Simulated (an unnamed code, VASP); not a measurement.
# TiFe: VASP beside the unnamed code

One calculation is typed for both programs; each brings its own data sets and cutoff. How far apart do they land? The cell is taken from a series of VASP runs on this material, whose earlier steps may have relaxed, scaled or displaced it; both programs get it as it stands.

Calculated with the unnamed code; plane waves, with VASP 6.6.1 beside it; relaxation of cell and atoms at PBEsol and relaxation of cell and atoms at LDA.

**1. Set-up**

The structure is cubic, space group Pm-3m (No. 221). Conventional cell: a = 2.913 Å, b = 2.913 Å, c = 2.913 Å, α = 90.00°, β = 90.00°, γ = 90.00°. Fe has 8 Ti at 2.52 Å nearest. Nearest to Ti lie 8 Fe at 2.52 Å. Farther neighbours are not listed.

As a file:

```
Fe Ti
1.0
     2.91333    0.00000    0.00000
     0.00000    2.91333    0.00000
     0.00000    0.00000    2.91333
Fe Ti
1 1
Direct
  0.00000 0.00000 0.00000
  0.50000 0.50000 0.50000
```

**2. VASP: relaxation of cell and atoms, PBEsol**

The relaxed volume is the usual yardstick between codes: its relative difference is about their pressure difference at one cell divided by the bulk modulus.

Lines of VASP's logs that name or quote its potential files are left out.

Input file INCAR:

```
SYSTEM = TiFe
PREC = Accurate
ENCUT = 450
EDIFF = 1E-06
NELM = 100
ISMEAR = 1
SIGMA = 0.15
LREAL = .FALSE.
ALGO = Normal
GGA = PS
NBANDS = 20
ISPIN = 2
MAGMOM = 3 1
LASPH = .TRUE.
LMAXMIX = 4
LORBIT = 11
LWAVE = .FALSE.
LCHARG = .FALSE.
KPAR = 4
IBRION = 2
NSW = 50
ISIF = 3
EDIFFG = -0.006
```

Input file POSCAR:

```
TiFe
1.0
    2.9133323054      0.0000000000      0.0000000000
    0.0000000000      2.9133323054      0.0000000000
    0.0000000000      0.0000000000      2.9133323054
Fe Ti
1 1
Direct
    0.0000000000      0.0000000000      0.0000000000
    0.5000000000      0.5000000000      0.5000000000
```

Input file KPOINTS:

```
Automatic mesh
0
Gamma
16 16 16
0 0 0
```

PAW data sets: Fe and Ti_sv (PBE family, release 64).

Started as:

```bash
mpirun -np 4 vasp_std
```

Numbers of over 12 decimals in the logs are rounded to 6 here.

Log:

```text
[banner, memory and clock lines left out]
running    4 mpi-ranks, on    1 nodes
 distrk:  each k-point on    1 cores,    4 groups
 distr:  one band on    1 cores,    1 groups

 POSCAR found type information on POSCAR FeTi
 POSCAR found :  2 types and       2 ions
|                                                                             |
|               ----> ADVICE to this user running VASP <----                  |
|                                                                             |
|     You enforced a specific xc type in the INCAR file but a different       |
|     [... a line on the potential file left out ...]
|     I HOPE YOU KNOW WHAT YOU ARE DOING!                                     |
|                                                                             |

 LDA part: xc-table for (Slater+PW92), standard interpolation
 POSCAR, INCAR and KPOINTS ok, starting setup
 FFT: planning ... GRIDC
 FFT: planning ... GRID_SOFT
 FFT: planning ... GRID
 WAVECAR not read
 entering main loop
       N       E                     dE             d eps       ncg     rms          rms(c)
DAV:   1     0.157312439119E+03    0.15731E+03   -0.91167E+03 13792   0.119E+03
DAV:   2    -0.592947547351E+01   -0.16324E+03   -0.15563E+03 13272   0.302E+02
DAV:   3    -0.190229128447E+02   -0.13093E+02   -0.12753E+02 20080   0.820E+01
DAV:   4    -0.195339537034E+02   -0.51104E+00   -0.50813E+00 15724   0.131E+01
DAV:   5    -0.195476124964E+02   -0.13659E-01   -0.13655E-01 15704   0.217E+00    0.203E+01
DAV:   6    -0.209618898821E+02   -0.14143E+01   -0.18229E+01 14828   0.538E+01    0.171E+01
DAV:   7    -0.192064161523E+02    0.17555E+01   -0.22205E+01 16916   0.438E+01    0.132E+01
DAV:   8    -0.182362745915E+02    0.97014E+00   -0.44054E+00 16984   0.184E+01    0.330E+00
DAV:   9    -0.182140389706E+02    0.22236E-01   -0.12142E-01 17644   0.316E+00    0.207E+00
DAV:  10    -0.182199959475E+02   -0.59570E-02   -0.89239E-02 17528   0.253E+00    0.970E-01
DAV:  11    -0.182185437041E+02    0.14522E-02   -0.10344E-02 16420   0.103E+00    0.255E-01
DAV:  12    -0.182188740305E+02   -0.33033E-03   -0.11959E-03 16460   0.297E-01    0.122E-01
DAV:  13    -0.182187707085E+02    0.10332E-03   -0.20230E-04 18024   0.110E-01    0.557E-02
DAV:  14    -0.182187541377E+02    0.16571E-04   -0.18275E-05 17240   0.339E-02    0.206E-02
DAV:  15    -0.182187526835E+02    0.14542E-05   -0.46637E-06 13568   0.181E-02    0.133E-02
DAV:  16    -0.182187523625E+02    0.32103E-06   -0.14407E-06  8616   0.102E-02
   1 F= -.18218752E+02 E0= -.18219133E+02  d E =-.182188E+02  mag=    -0.0000
 curvature:   0.00 expect dE= 0.000E+00 dE for cont linesearch  0.000E+00
 trial: gam= 0.00000 g(F)=  0.000E+00 g(S)=  0.698E-04 ort = 0.000E+00 (trialstep = 0.100E+01)
 search vector abs. value=  0.698E-04
 bond charge predicted
       N       E                     dE             d eps       ncg     rms          rms(c)
DAV:   1    -0.182199695477E+02   -0.12169E-02   -0.21825E-02 16068   0.196E+00    0.329E-01
DAV:   2    -0.182202519624E+02   -0.28241E-03   -0.11529E-02 15104   0.123E+00    0.469E-01
DAV:   3    -0.182189767197E+02    0.12752E-02   -0.10375E-02 17728   0.945E-01    0.195E-01
DAV:   4    -0.182187073792E+02    0.26934E-03   -0.83993E-04 19964   0.247E-01    0.318E-02
DAV:   5    -0.182187240317E+02   -0.16653E-04   -0.34931E-05 18384   0.323E-02    0.271E-02
DAV:   6    -0.182187398537E+02   -0.15822E-04   -0.38140E-05 21220   0.246E-02    0.134E-02
DAV:   7    -0.182187417992E+02   -0.19455E-05   -0.35997E-06 13384   0.132E-02    0.342E-03
DAV:   8    -0.182187418950E+02   -0.95768E-07   -0.30129E-07  8096   0.334E-03
   2 F= -.18218742E+02 E0= -.18219126E+02  d E =0.104675E-04  mag=     0.0000
 trial-energy change:    0.000010  1 .order    0.000005   -0.000070    0.000079
 step:   0.4125(harm=  0.4679)  dis= 0.00000  next Energy=   -18.218766 (dE=-0.140E-04)
 bond charge predicted
       N       E                     dE             d eps       ncg     rms          rms(c)
DAV:   1    -0.182191950250E+02   -0.45323E-03   -0.75356E-03 16092   0.115E+00    0.193E-01
DAV:   2    -0.182192808046E+02   -0.85780E-04   -0.39545E-03 15144   0.719E-01    0.272E-01
DAV:   3    -0.182188537615E+02    0.42704E-03   -0.35804E-03 17800   0.554E-01    0.116E-01
DAV:   4    -0.182187581398E+02    0.95622E-04   -0.29841E-04 19788   0.147E-01    0.181E-02
DAV:   5    -0.182187633657E+02   -0.52258E-05   -0.11944E-05 18260   0.202E-02    0.160E-02
DAV:   6    -0.182187679497E+02   -0.45840E-05   -0.13574E-05 20072   0.150E-02    0.752E-03
DAV:   7    -0.182187683260E+02   -0.37630E-06   -0.12161E-06 11484   0.776E-03
   3 F= -.18218768E+02 E0= -.18219150E+02  d E =-.159635E-04  mag=     0.0000
 curvature:  -0.23 expect dE=-0.740E-06 dE for cont linesearch -0.740E-06
 trial: gam= 0.00000 g(F)=  0.259E-64 g(S)=  0.320E-05 ort =-0.149E-04 (trialstep = 0.882E+00)
 search vector abs. value=  0.320E-05
 reached required accuracy - stopping structural energy minimisation
```

Parts of OUTCAR (step 2):

```text
ion  position               nearest neighbor table
   1  0.000  0.000  0.000-   2 2.52   2 2.52   2 2.52   2 2.52   2 2.52   2 2.52   2 2.52   2 2.52

  LATTYP: Found a simple cubic cell.
 ALAT       =     2.9133323054

 Subroutine GETGRP returns: Found 48 space group operations
 (whereof 48 operations were pure point group operations)

The static configuration has the point symmetry O_h .

 Found    165 irreducible k-points:

   k-points           NKPTS =    165   k-points in BZ     NKDIM =    165   number of bands    NBANDS=     20

   dimension x,y,z NGX =    20 NGY =   20 NGZ =   20
   dimension x,y,z NGXF=    40 NGYF=   40 NGZF=   40

   ENCUT  =  450.0 eV  33.07 Ry    5.75 a.u.   5.04  5.04  5.04*2*pi/ulx,y,z

   NELECT =      20.0000    total number of electrons

 k-points in reciprocal lattice and weights: Automatic mesh
   0.00000000  0.00000000  0.00000000       0.000
   0.06250000  0.00000000  0.00000000       0.001
   0.12500000  0.00000000  0.00000000       0.001
   0.18750000  0.00000000  0.00000000       0.001
   0.25000000  0.00000000  0.00000000       0.001
   0.31250000  0.00000000  0.00000000       0.001
   0.37500000  0.00000000  0.00000000       0.001
   0.43750000  0.00000000  0.00000000       0.001
   0.50000000  0.00000000  0.00000000       0.001
[...]
0.50000000  0.50000000  0.43750000       0.001
   0.50000000  0.50000000  0.50000000       0.000

 average (electrostatic) potential at core
       1 -40.2426       2 -71.7084

 E-fermi :   8.8070

 spin component 1
 k-point     1 :       0.0000    0.0000    0.0000
  band No.  band energies     occupation
    ...
      6       4.8212      1.00000
      7       4.8212      1.00000
      8       7.7527      1.00000
      9       7.7527      1.00000
     10       7.7527      1.00000
     11      10.1254     -0.00000
     12      10.1254     -0.00000
     13      12.1775      0.00000
     14      12.1775      0.00000
     15      12.1775      0.00000
    ...

 k-point     2 :       0.0625    0.0000    0.0000
  band No.  band energies     occupation
    ...
      6       4.8616      1.00000
      7       4.8672      1.00000
      8       7.7465      1.00000
      9       7.7465      1.00000
     10       7.7715      1.00000
     11      10.0733     -0.00000
     12      10.1455     -0.00000
     13      12.0492      0.00000
     14      12.0492      0.00000
     15      12.1533      0.00000
    ...

 k-point     3 :       0.1250    0.0000    0.0000
  band No.  band energies     occupation
    ...
      6       4.9816      1.00000
      7       4.9968      1.00000
      8       7.7296      1.00000
      9       7.7296      1.00000
     10       7.8260      1.00000
     11       9.9197     -0.00000
     12      10.2002     -0.00000
     13      11.7123     -0.00000
     14      11.7123     -0.00000
     15      12.0833      0.00000
    ...

 k-point     4 :       0.1875    0.0000    0.0000
  band No.  band energies     occupation
    ...
      6       5.1769      1.00000
      7       5.1850      1.00000
      8       7.7088      1.00000
      9       7.7088      1.00000
     10       7.9112      1.00000
     11       9.6731     -0.00000
     12      10.2686     -0.00000
     13      11.2662     -0.00000
     14      11.2662     -0.00000
     15      11.9751      0.00000
    ...

 k-point     5 :       0.2500    0.0000    0.0000
  band No.  band energies     occupation
    ...
      6       5.3902      1.00000
      7       5.4394      1.00000
      8       7.6912      1.00000
      9       7.6912      1.00000
     10       8.0177      1.00000
     11       9.3485     -0.00000
     12      10.3086     -0.00000
     13      10.7992     -0.00000
     14      10.7992     -0.00000
     15      11.8413      0.00000
    ...

 k-point     6 :       0.3125    0.0000    0.0000
  band No.  band energies     occupation
    ...
      6       5.5530      1.00000
      7       5.7552      1.00000
      8       7.6831      1.00000
      9       7.6831      1.00000
     10       8.1321      1.00000
     11       8.9690     -0.03154
     12      10.2577     -0.00000
     13      10.3732     -0.00000
     14      10.3732     -0.00000
     15      11.6996     -0.00000
    ...

  Total        0.0066475      0.0066475      0.0066475      0.0000000     -0.0000000      0.0000000
  in kB        0.4311262      0.4311262      0.4311262      0.0000000     -0.0000000      0.0000000
  external PRESSURE =       0.4311262 kB  Pullay stress =       0.0000000 kB

  energy-cutoff  :      450.00
  volume of cell :       24.70
      direct lattice vectors                 reciprocal lattice vectors
     2.912432187  0.000000000 -0.000000000     0.343355634 -0.000000000  0.000000000
     0.000000000  2.912432187  0.000000000    -0.000000000  0.343355634 -0.000000000
     0.000000000  0.000000000  2.912432187     0.000000000 -0.000000000  0.343355634

 POSITION                                       TOTAL-FORCE (eV/Angst)
 -----------------------------------------------------------------------------------
      0.00000      0.00000      0.00000        -0.000000     -0.000000      0.000000
      1.45622      1.45622      1.45622         0.000000      0.000000      0.000000
 -----------------------------------------------------------------------------------
    total drift:                                0.000000      0.000000      0.000000

  FREE ENERGIE OF THE ION-ELECTRON SYSTEM (eV)
  ---------------------------------------------------
  free  energy   TOTEN  =       -18.2187683260 eV

  energy  without entropy=      -18.2199135228  energy(sigma->0) =      -18.21915006

 reached required accuracy - stopping structural energy minimisation

 total charge
# of ion       s       p       d       tot
------------------------------------------
    1        0.531   0.518   6.414   7.464
    2        2.276   6.220   1.940  10.436
--------------------------------------------------
tot          2.807   6.738   8.354  17.900

 magnetization (x)
# of ion       s       p       d       tot
------------------------------------------
    1        0.000   0.000   0.000   0.000
    2        0.000  -0.000  -0.000  -0.000
--------------------------------------------------
tot          0.000   0.000   0.000   0.000

[... 1 further part left out ...]
```

CONTCAR:

```
TiFe
   1.00000000000000
     2.9124321866797742    0.0000000000000000   -0.0000000000000000
     0.0000000000000000    2.9124321866797742    0.0000000000000000
     0.0000000000000000    0.0000000000000000    2.9124321866797742
  Fe              Ti
     1     1
Direct
     0.0000000000000000    0.0000000000000000    0.0000000000000000
     0.5000000000000000    0.5000000000000000    0.5000000000000000
```

The moments of VASP's start collapse, so its state is non-magnetic.

(Continued in part 2 of 2.)

[Lines on the potential files, build, host, timing and source positions are cut from VASP's logs without a mark.]

[Logs are printed without paths, hosts, clocks, repeated set-up lines and the standing remarks that a program may print on its own settings, such as how far it seeks lower states.]

[Hosts, paths, dates, database ids (printed as entryN), source tags and the programs' standing remarks are cut or masked in the printed files.]
